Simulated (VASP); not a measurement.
# C62N (a cell with a defect) (NV- centre in diamond) in VASP: single point with HSE06

Aim: the single point of C62N (a cell with a defect) (NV- centre in diamond) with HSE06.

Everything below comes from runs of VASP 6.6.1. Logs are shortened: lines on timing, memory, paths and dates and some standing lists are left out, and cuts for length are marked.

### 1 The cell of the first run

The cell holds a defect, 63 atoms: a = 7.143 Å, b = 7.143 Å, c = 7.143 Å, α = 90.00°, β = 90.00°, γ = 90.00°.

### 2 Single point, HSE06, collinear spin

POSCAR

```
C62N
1.0
    7.1431635100      0.0000000000      0.0000000000
    0.0000000000      7.1431635100      0.0000000000
    0.0000000000      0.0000000000      7.1431635100
C N
62 1
Direct
   -0.0016789520     -0.0015657010      0.2495245460
   -0.0016781600      0.2497278530     -0.0017697570
    0.2496130670     -0.0015649850     -0.0017693920
    0.1250435870      0.1251528650      0.3684476160
    0.1250395920      0.3686515520      0.1249519000
    0.3685381210      0.1251515420      0.1249544380
    0.0002754820      0.0003861580      0.7489559450
    0.0021910120      0.2514764450      0.4974178050
    0.2513669830      0.0023029290      0.4974197710
    0.2506630400      0.2507749750      0.7487650760
    0.1248862830      0.1249981400      0.8734679140
    0.1272673640      0.3766854600      0.6232146370
    0.3765779310      0.1273768680      0.6232163860
    0.3750843790      0.3751957350      0.8749543700
    0.0021894490      0.4976193540      0.2512758200
    0.0002749010      0.7491564080      0.0001856590
    0.2513635170      0.4976188110      0.0021011260
    0.2506626690      0.7489649500      0.2505731620
    0.1272652090      0.6234166200      0.3764872200
    0.1248859180      0.8736711450      0.1247975140
    0.3765745150      0.6234150590      0.1271783120
    0.3750853920      0.8751522730      0.3749960760
   -0.0005040620      0.4995927470      0.7507637290
   -0.0005035660      0.7509667380      0.4993897040
    0.2422417540      0.5109377030      0.5107350950
    0.2510823090      0.7514727580      0.7512731450
    0.1253806790      0.6241002390      0.8759643540
    0.1253824080      0.8761664980      0.6238998920
    0.3738304230      0.6251205710      0.6249198990
    0.3750067520      0.8751877190      0.8749851600
    0.4975097860      0.0023010800      0.2512780260
    0.4975054980      0.2514754710      0.0021018960
    0.7490452210      0.0003858440      0.0001867190
    0.7488528260      0.2507747100      0.2505740370
    0.6233055470      0.1273766900      0.3764889120
    0.6233021390      0.3766872460      0.1271792500
    0.8735581240      0.1249978380      0.1247973940
    0.8750412980      0.3751948160      0.3749956430
    0.4994787250     -0.0003908940      0.7507628570
    0.5108228480      0.2423579470      0.5107333540
    0.7508532610     -0.0003934870      0.4993896210
    0.7513631580      0.2511932470      0.7512748690
    0.6239902700      0.1254913210      0.8759648960
    0.6250109260      0.3739406150      0.6249222930
    0.8760546820      0.1254916430      0.6238997660
    0.8750760200      0.3751197270      0.8749865510
    0.5108162140      0.5109309010      0.2421623880
    0.4994805870      0.7509680510     -0.0005924640
    0.7508535670      0.4995923650     -0.0005910630
    0.7513617870      0.7514711040      0.2509927520
    0.6250084160      0.6251195380      0.3737401630
    0.6239878930      0.8761673250      0.1252924560
    0.8760541250      0.6241005100      0.1252918080
    0.8750734010      0.8751857870      0.3749161120
    0.4998667040      0.4999766840      0.7495655100
    0.4998668710      0.7497635540      0.4997769250
    0.7496532660      0.4999762930      0.4997772050
    0.7499163800      0.7500281590      0.7498273150
    0.6249073300      0.6250192910      0.8748780100
    0.6249066060      0.8750774970      0.6248174660
    0.8749665750      0.6250182010      0.6248168600
    0.8748801350      0.8749907450      0.8747913230
    0.2363152120      0.2364307830      0.2362211930
```

INCAR.step1

```
  ALGO = Normal
  EDIFF = 1E-5
  ENCUT = 520
  GGA = PE
  ISIF = 2
  ISMEAR = -1
  ISPIN = 2
  LASPH = True
  LCHARG = False
  LORBIT = 11
  LREAL = Auto
  LUSENCCL = False
  LWAVE = True
  MAGMOM = 0.01 0.01 0.01 0 0 0 0 0.01 0.01 0.01 0 -0.01 -0.01 0 0.01 0 0.01 0.01 -0.01 0 -0.01 0 0.02 0.02 0.23 0.02 0 0 0 0.01 0.01 0.01 0 0.01 -0.01 -0.01 0 0 0.02 0.23 0.02 0.02 0 0 0 0.01 0.23 0.02 0.02 0.02 0 0 0 0.01 0.01 0.01 0.01 0.01 0 0 0 0 0.17
  NBANDS = 168
  NELECT = 254.0
  NELM = 150
  NUPDOWN = 2.0
  PREC = Accurate
  SIGMA = 0.01
```

INCAR.step2

```
  ALGO = Normal
  EDIFF = 1E-6
  ENCUT = 520
  GGA = PE
  HFSCREEN = 0.2079
  ISIF = 2
  ISMEAR = -1
  ISPIN = 2
  ISTART = 1
  LASPH = True
  LCHARG = False
  LHFCALC = True
  LORBIT = 11
  LREAL = Auto
  LUSENCCL = False
  LWAVE = False
  MAGMOM = 0.01 0.01 0.01 0 0 0 0 0.01 0.01 0.01 0 -0.01 -0.01 0 0.01 0 0.01 0.01 -0.01 0 -0.01 0 0.02 0.02 0.23 0.02 0 0 0 0.01 0.01 0.01 0 0.01 -0.01 -0.01 0 0 0.02 0.23 0.02 0.02 0 0 0 0.01 0.23 0.02 0.02 0.02 0 0 0 0.01 0.01 0.01 0.01 0.01 0 0 0 0 0.17
  NBANDS = 168
  NELECT = 254.0
  NELM = 150
  NUPDOWN = 2.0
  PREC = Accurate
  PRECFOCK = Fast
  SIGMA = 0.01
```

KPOINTS

```
k-points
0
Gamma
  1 1 1
```

Potentials or basis: VASP PAW PBE potentials, release 64 (C, N).

Command:

```sh
cat potpaw_PBE.64/C/POTCAR potpaw_PBE.64/N/POTCAR > POTCAR
cp INCAR.step1 INCAR
mpirun -np 1 vasp_gam > vasp.out
cp INCAR.step2 INCAR
mpirun -np 1 vasp_gam > vasp.out
```

OUTCAR:

```text
EDIFF = 1E-6
   ENCUT = 520
   GGA = PE
   HFSCREEN = 0.2079
   ISIF = 2
   ISMEAR = -1
   ISPIN = 2
   ISTART = 1
   LASPH = True
   LHFCALC = True
   LORBIT = 11
   LREAL = Auto
   NELECT = 254.0
   NELM = 150
   NUPDOWN = 2.0
   PREC = Accurate
   PRECFOCK = Fast

 ion  position               nearest neighbor table
   1  0.998  0.998  0.250-  54 1.53   4 1.54  37 1.55  20 1.55
   2  0.998  0.250  0.998-  46 1.53   5 1.54  11 1.55  37 1.55
   3  0.250  0.998  0.998-  30 1.53   6 1.54  11 1.55  20 1.55
   4  0.125  0.125  0.368-  63 1.47   1 1.54   9 1.56   8 1.56
   5  0.125  0.369  0.125-  63 1.47   2 1.54  15 1.56  17 1.56
   6  0.369  0.125  0.125-  63 1.47   3 1.54  32 1.56  31 1.56
[... 43 lines left out ...]
  50  0.751  0.751  0.251-  54 1.53  51 1.55  53 1.56  52 1.56
  51  0.625  0.625  0.374-  47 1.49  50 1.55  56 1.55  57 1.55
  52  0.624  0.876  0.125-  33 1.54  48 1.55  50 1.56  31 1.56
  53  0.876  0.624  0.125-  16 1.54  49 1.55  50 1.56  15 1.56
  54  0.875  0.875  0.375-  50 1.53   1 1.53  41 1.54  24 1.54
  55  0.500  0.500  0.750-  14 1.55  59 1.55  44 1.55  29 1.55
  56  0.500  0.750  0.500-  22 1.55  60 1.55  51 1.55  29 1.55
  57  0.750  0.500  0.500-  38 1.55  61 1.55  44 1.55  51 1.55
  58  0.750  0.750  0.750-  62 1.55  59 1.55  60 1.55  61 1.55
  59  0.625  0.625  0.875-  58 1.55  55 1.55  49 1.55  48 1.55
  60  0.625  0.875  0.625-  58 1.55  56 1.55  41 1.55  39 1.55
  61  0.875  0.625  0.625-  58 1.55  57 1.55  23 1.55  24 1.55
  62  0.875  0.875  0.875-  58 1.55  16 1.55  33 1.55   7 1.55
  63  0.236  0.236  0.236-   5 1.47   6 1.47   4 1.47

  LATTYP: Found a simple cubic cell.
 ALAT       =     7.1431635100

  Lattice vectors:

 A1 = (   7.1431635100,   0.0000000000,   0.0000000000)
 A2 = (   0.0000000000,   7.1431635100,   0.0000000000)
 A3 = (   0.0000000000,   0.0000000000,   7.1431635100)

Analysis of symmetry for initial positions (statically):
=====================================================================
 Subroutine PRICEL returns:
 Original cell was already a primitive cell.

 Routine SETGRP: Setting up the symmetry group for a
 simple cubic supercell.

 Subroutine GETGRP returns: Found  2 space group operations
 (whereof  1 operations were pure point group operations)
 out of a pool of 48 trial point group operations.

The static configuration has the point symmetry C_1 .
 The point group associated with its full space group is C_1h.

Analysis of symmetry for dynamics (positions and initial velocities):
=====================================================================
[... 274 lines left out ...]
  ext. energy  EPLUGINS =         0.00000000
  ---------------------------------------------------
  free energy    TOTEN  =      -642.20263437 eV

  energy without entropy =     -642.20263437  energy(sigma->0) =     -642.20263437

 E-fermi :  10.4279     XC(G=0): -10.7398

 val. band max:       10.3598619881   @ k =   0.0000   0.0000   0.0000
 cond. band min:      13.0668931589   @ k =   0.0000   0.0000   0.0000
 fundamental gap:      2.7070311708
 Fermi energy:        10.6849756298

 spin component 1

 k-point     1 :       0.0000    0.0000    0.0000
  band No.  band energies     occupation
      1     -14.8234      1.00000
      2     -13.1472      1.00000
      3     -12.3321      1.00000
      4     -12.3321      1.00000
      5     -12.2203      1.00000
      6     -12.2203      1.00000
[... 131 lines left out ...]
    138      15.0017      0.00000
    139      15.0018      0.00000
 Fermi energy:        10.4279495370

 spin component 2

 k-point     1 :       0.0000    0.0000    0.0000
  band No.  band energies     occupation
      1     -14.7949      1.00000
      2     -13.1308      1.00000
      3     -12.3099      1.00000
      4     -12.3099      1.00000
      5     -12.1659      1.00000
      6     -12.1658      1.00000
[... 131 lines left out ...]
    138      15.0476      0.00000
    139      15.0476      0.00000
 [bands above 139 left out]

------------------------ aborting loop because EDIFF is reached ----------------------------------------

  FORCE on cell =-STRESS in cart. coord.  units (eV):
  Direction    XX          YY          ZZ          XY          YZ          ZX
  --------------------------------------------------------------------------------------
  -------------------------------------------------------------------------------------
  Total       -2.1168628     -2.1168628     -2.1260322      3.7407856      3.7345091      3.7345058
  in kB       -9.3053246     -9.3053246     -9.3456312     16.4437789     16.4161887     16.4161740
  external PRESSURE =      -9.3187601 kB  Pullay stress =       0.0000000 kB

 VOLUME and BASIS-vectors are now :
 -----------------------------------------------------------------------------
  energy-cutoff  :      520.00
  volume of cell :      364.48
      direct lattice vectors                 reciprocal lattice vectors
     7.143163510  0.000000000  0.000000000     0.139993995  0.000000000  0.000000000
     0.000000000  7.143163510  0.000000000     0.000000000  0.139993995  0.000000000
     0.000000000  0.000000000  7.143163510     0.000000000  0.000000000  0.139993995

 POSITION                                       TOTAL-FORCE (eV/Angst)
 -----------------------------------------------------------------------------------
      7.13117      7.13198      1.78239        -0.005254     -0.005254      0.004289
      7.13118      1.78385      7.13052        -0.007218      0.001435     -0.003401
      1.78303      7.13198      7.13052         0.001435     -0.007218     -0.003401
      0.89321      0.89399      2.63188        -0.004516     -0.004516      0.032103
      0.89318      2.63334      0.89255        -0.003542      0.032192     -0.006364
      2.63253      0.89398      0.89257         0.032192     -0.003542     -0.006364
[... 55 lines left out ...]
      6.24941      6.25020      6.24878         0.003460      0.003460      0.002894
      1.68804      1.68886      1.68737         0.003220      0.003220      0.004862
 -----------------------------------------------------------------------------------
    total drift:                               -0.021474     -0.020437      0.018157

  FREE ENERGIE OF THE ION-ELECTRON SYSTEM (eV)
  ---------------------------------------------------
  free  energy   TOTEN  =      -642.2026343690 eV

  energy  without entropy=     -642.2026343690  energy(sigma->0) =     -642.20263437

 total charge

# of ion       s       p       d       tot
------------------------------------------
    1        0.834   1.764   0.000   2.597
    2        0.834   1.764   0.000   2.597
    3        0.834   1.764   0.000   2.597
    4        0.824   1.715   0.000   2.539
    5        0.824   1.715   0.000   2.539
    6        0.824   1.715   0.000   2.539
[... 55 lines left out ...]
   62        0.827   1.746   0.000   2.574
   63        1.204   2.739   0.000   3.943
--------------------------------------------------
tot         52.659 111.175   0.000 163.834

 magnetization (x)

# of ion       s       p       d       tot
------------------------------------------
    1        0.000   0.003   0.000   0.003
    2        0.000   0.003   0.000   0.003
    3        0.000   0.003   0.000   0.003
    4       -0.000  -0.000   0.000  -0.000
    5       -0.000  -0.000   0.000  -0.000
    6       -0.000  -0.000   0.000  -0.000
[... 55 lines left out ...]
   62       -0.000   0.001   0.000   0.001
   63       -0.002   0.005   0.000   0.003
--------------------------------------------------
tot          0.139   1.158   0.000   1.298
```

It took 10 min on 1 × NVIDIA H100 80GB with 1 thread of AMD EPYC 7R13 (Zen 3), shared host; peak memory 1.4 GiB.

Results:

- Free energy: -642.2026 eV
- Largest force: 0.033 eV/Å
- Net moment: 2.00 μB per cell
- Site moments: C +0.00, -0.00, +0.01, -0.01, +0.03, +0.35, +0.02, -0.02; N +0.00 μB
- Valence electrons inside the program's atomic spheres: C 2.60, 2.54, 2.58, 2.57, 2.59, 2.61; N 3.94

Forces on the atoms (eV/Å):
```
C   -0.005 -0.005  0.004
C   -0.007  0.001 -0.003
C    0.001 -0.007 -0.003
C   -0.005 -0.005  0.032
C   -0.004  0.032 -0.006
C    0.032 -0.004 -0.006
C    0.000  0.000  0.005
C    0.009 -0.010  0.000
C   -0.010  0.009  0.000
C   -0.001 -0.001  0.001
C    0.002  0.002  0.006
C   -0.004 -0.005 -0.008
C   -0.005 -0.004 -0.008
C    0.003  0.003  0.002
C    0.008  0.001 -0.010
C    0.000  0.006 -0.001
C   -0.010  0.002  0.008
C   -0.003  0.003 -0.004
C   -0.004 -0.009 -0.005
C    0.001  0.006  0.001
C   -0.004 -0.008 -0.001
C    0.002 -0.001  0.004
C    0.000  0.002 -0.001
C    0.001 -0.001  0.001
C    0.013 -0.013 -0.014
C   -0.009 -0.002 -0.005
C   -0.003 -0.003  0.001
C   -0.003  0.000 -0.004
C    0.020  0.000  0.001
C    0.005  0.001  0.004
C    0.001  0.008 -0.010
C    0.002 -0.010  0.008
C    0.006  0.000 -0.001
C    0.003 -0.003 -0.004
C   -0.009 -0.004 -0.005
C   -0.008 -0.004 -0.001
C    0.006  0.001  0.001
C   -0.001  0.002  0.004
C    0.002  0.000 -0.001
C   -0.013  0.013 -0.014
C   -0.001  0.001  0.001
C   -0.002 -0.009 -0.005
C   -0.003 -0.003  0.001
C    0.000  0.020  0.001
C    0.000 -0.003 -0.004
C    0.001  0.005  0.004
C   -0.012 -0.012  0.011
C    0.001 -0.002  0.000
C   -0.002  0.001  0.000
C   -0.003 -0.003 -0.011
C    0.000  0.000  0.021
C   -0.004 -0.002 -0.004
C   -0.002 -0.004 -0.004
C    0.002  0.002  0.006
C    0.003  0.003  0.005
C    0.003  0.005  0.004
C    0.005  0.003  0.004
C    0.001  0.001 -0.002
C   -0.005 -0.005  0.004
C   -0.004  0.003 -0.002
C    0.003 -0.004 -0.002
C    0.003  0.003  0.003
N    0.003  0.003  0.005
```

Caveat: the k points lie up to 0.88 Å⁻¹ apart; the cell carries a net charge on a neutralising background, which shifts energy and pressure; the cell is charged against a uniform background, so pressure and absolute levels hang on convention; the PAW data sets were made with another functional, which shifts forces and pressure a little; the total moment is fixed, so each spin has its own Fermi level.
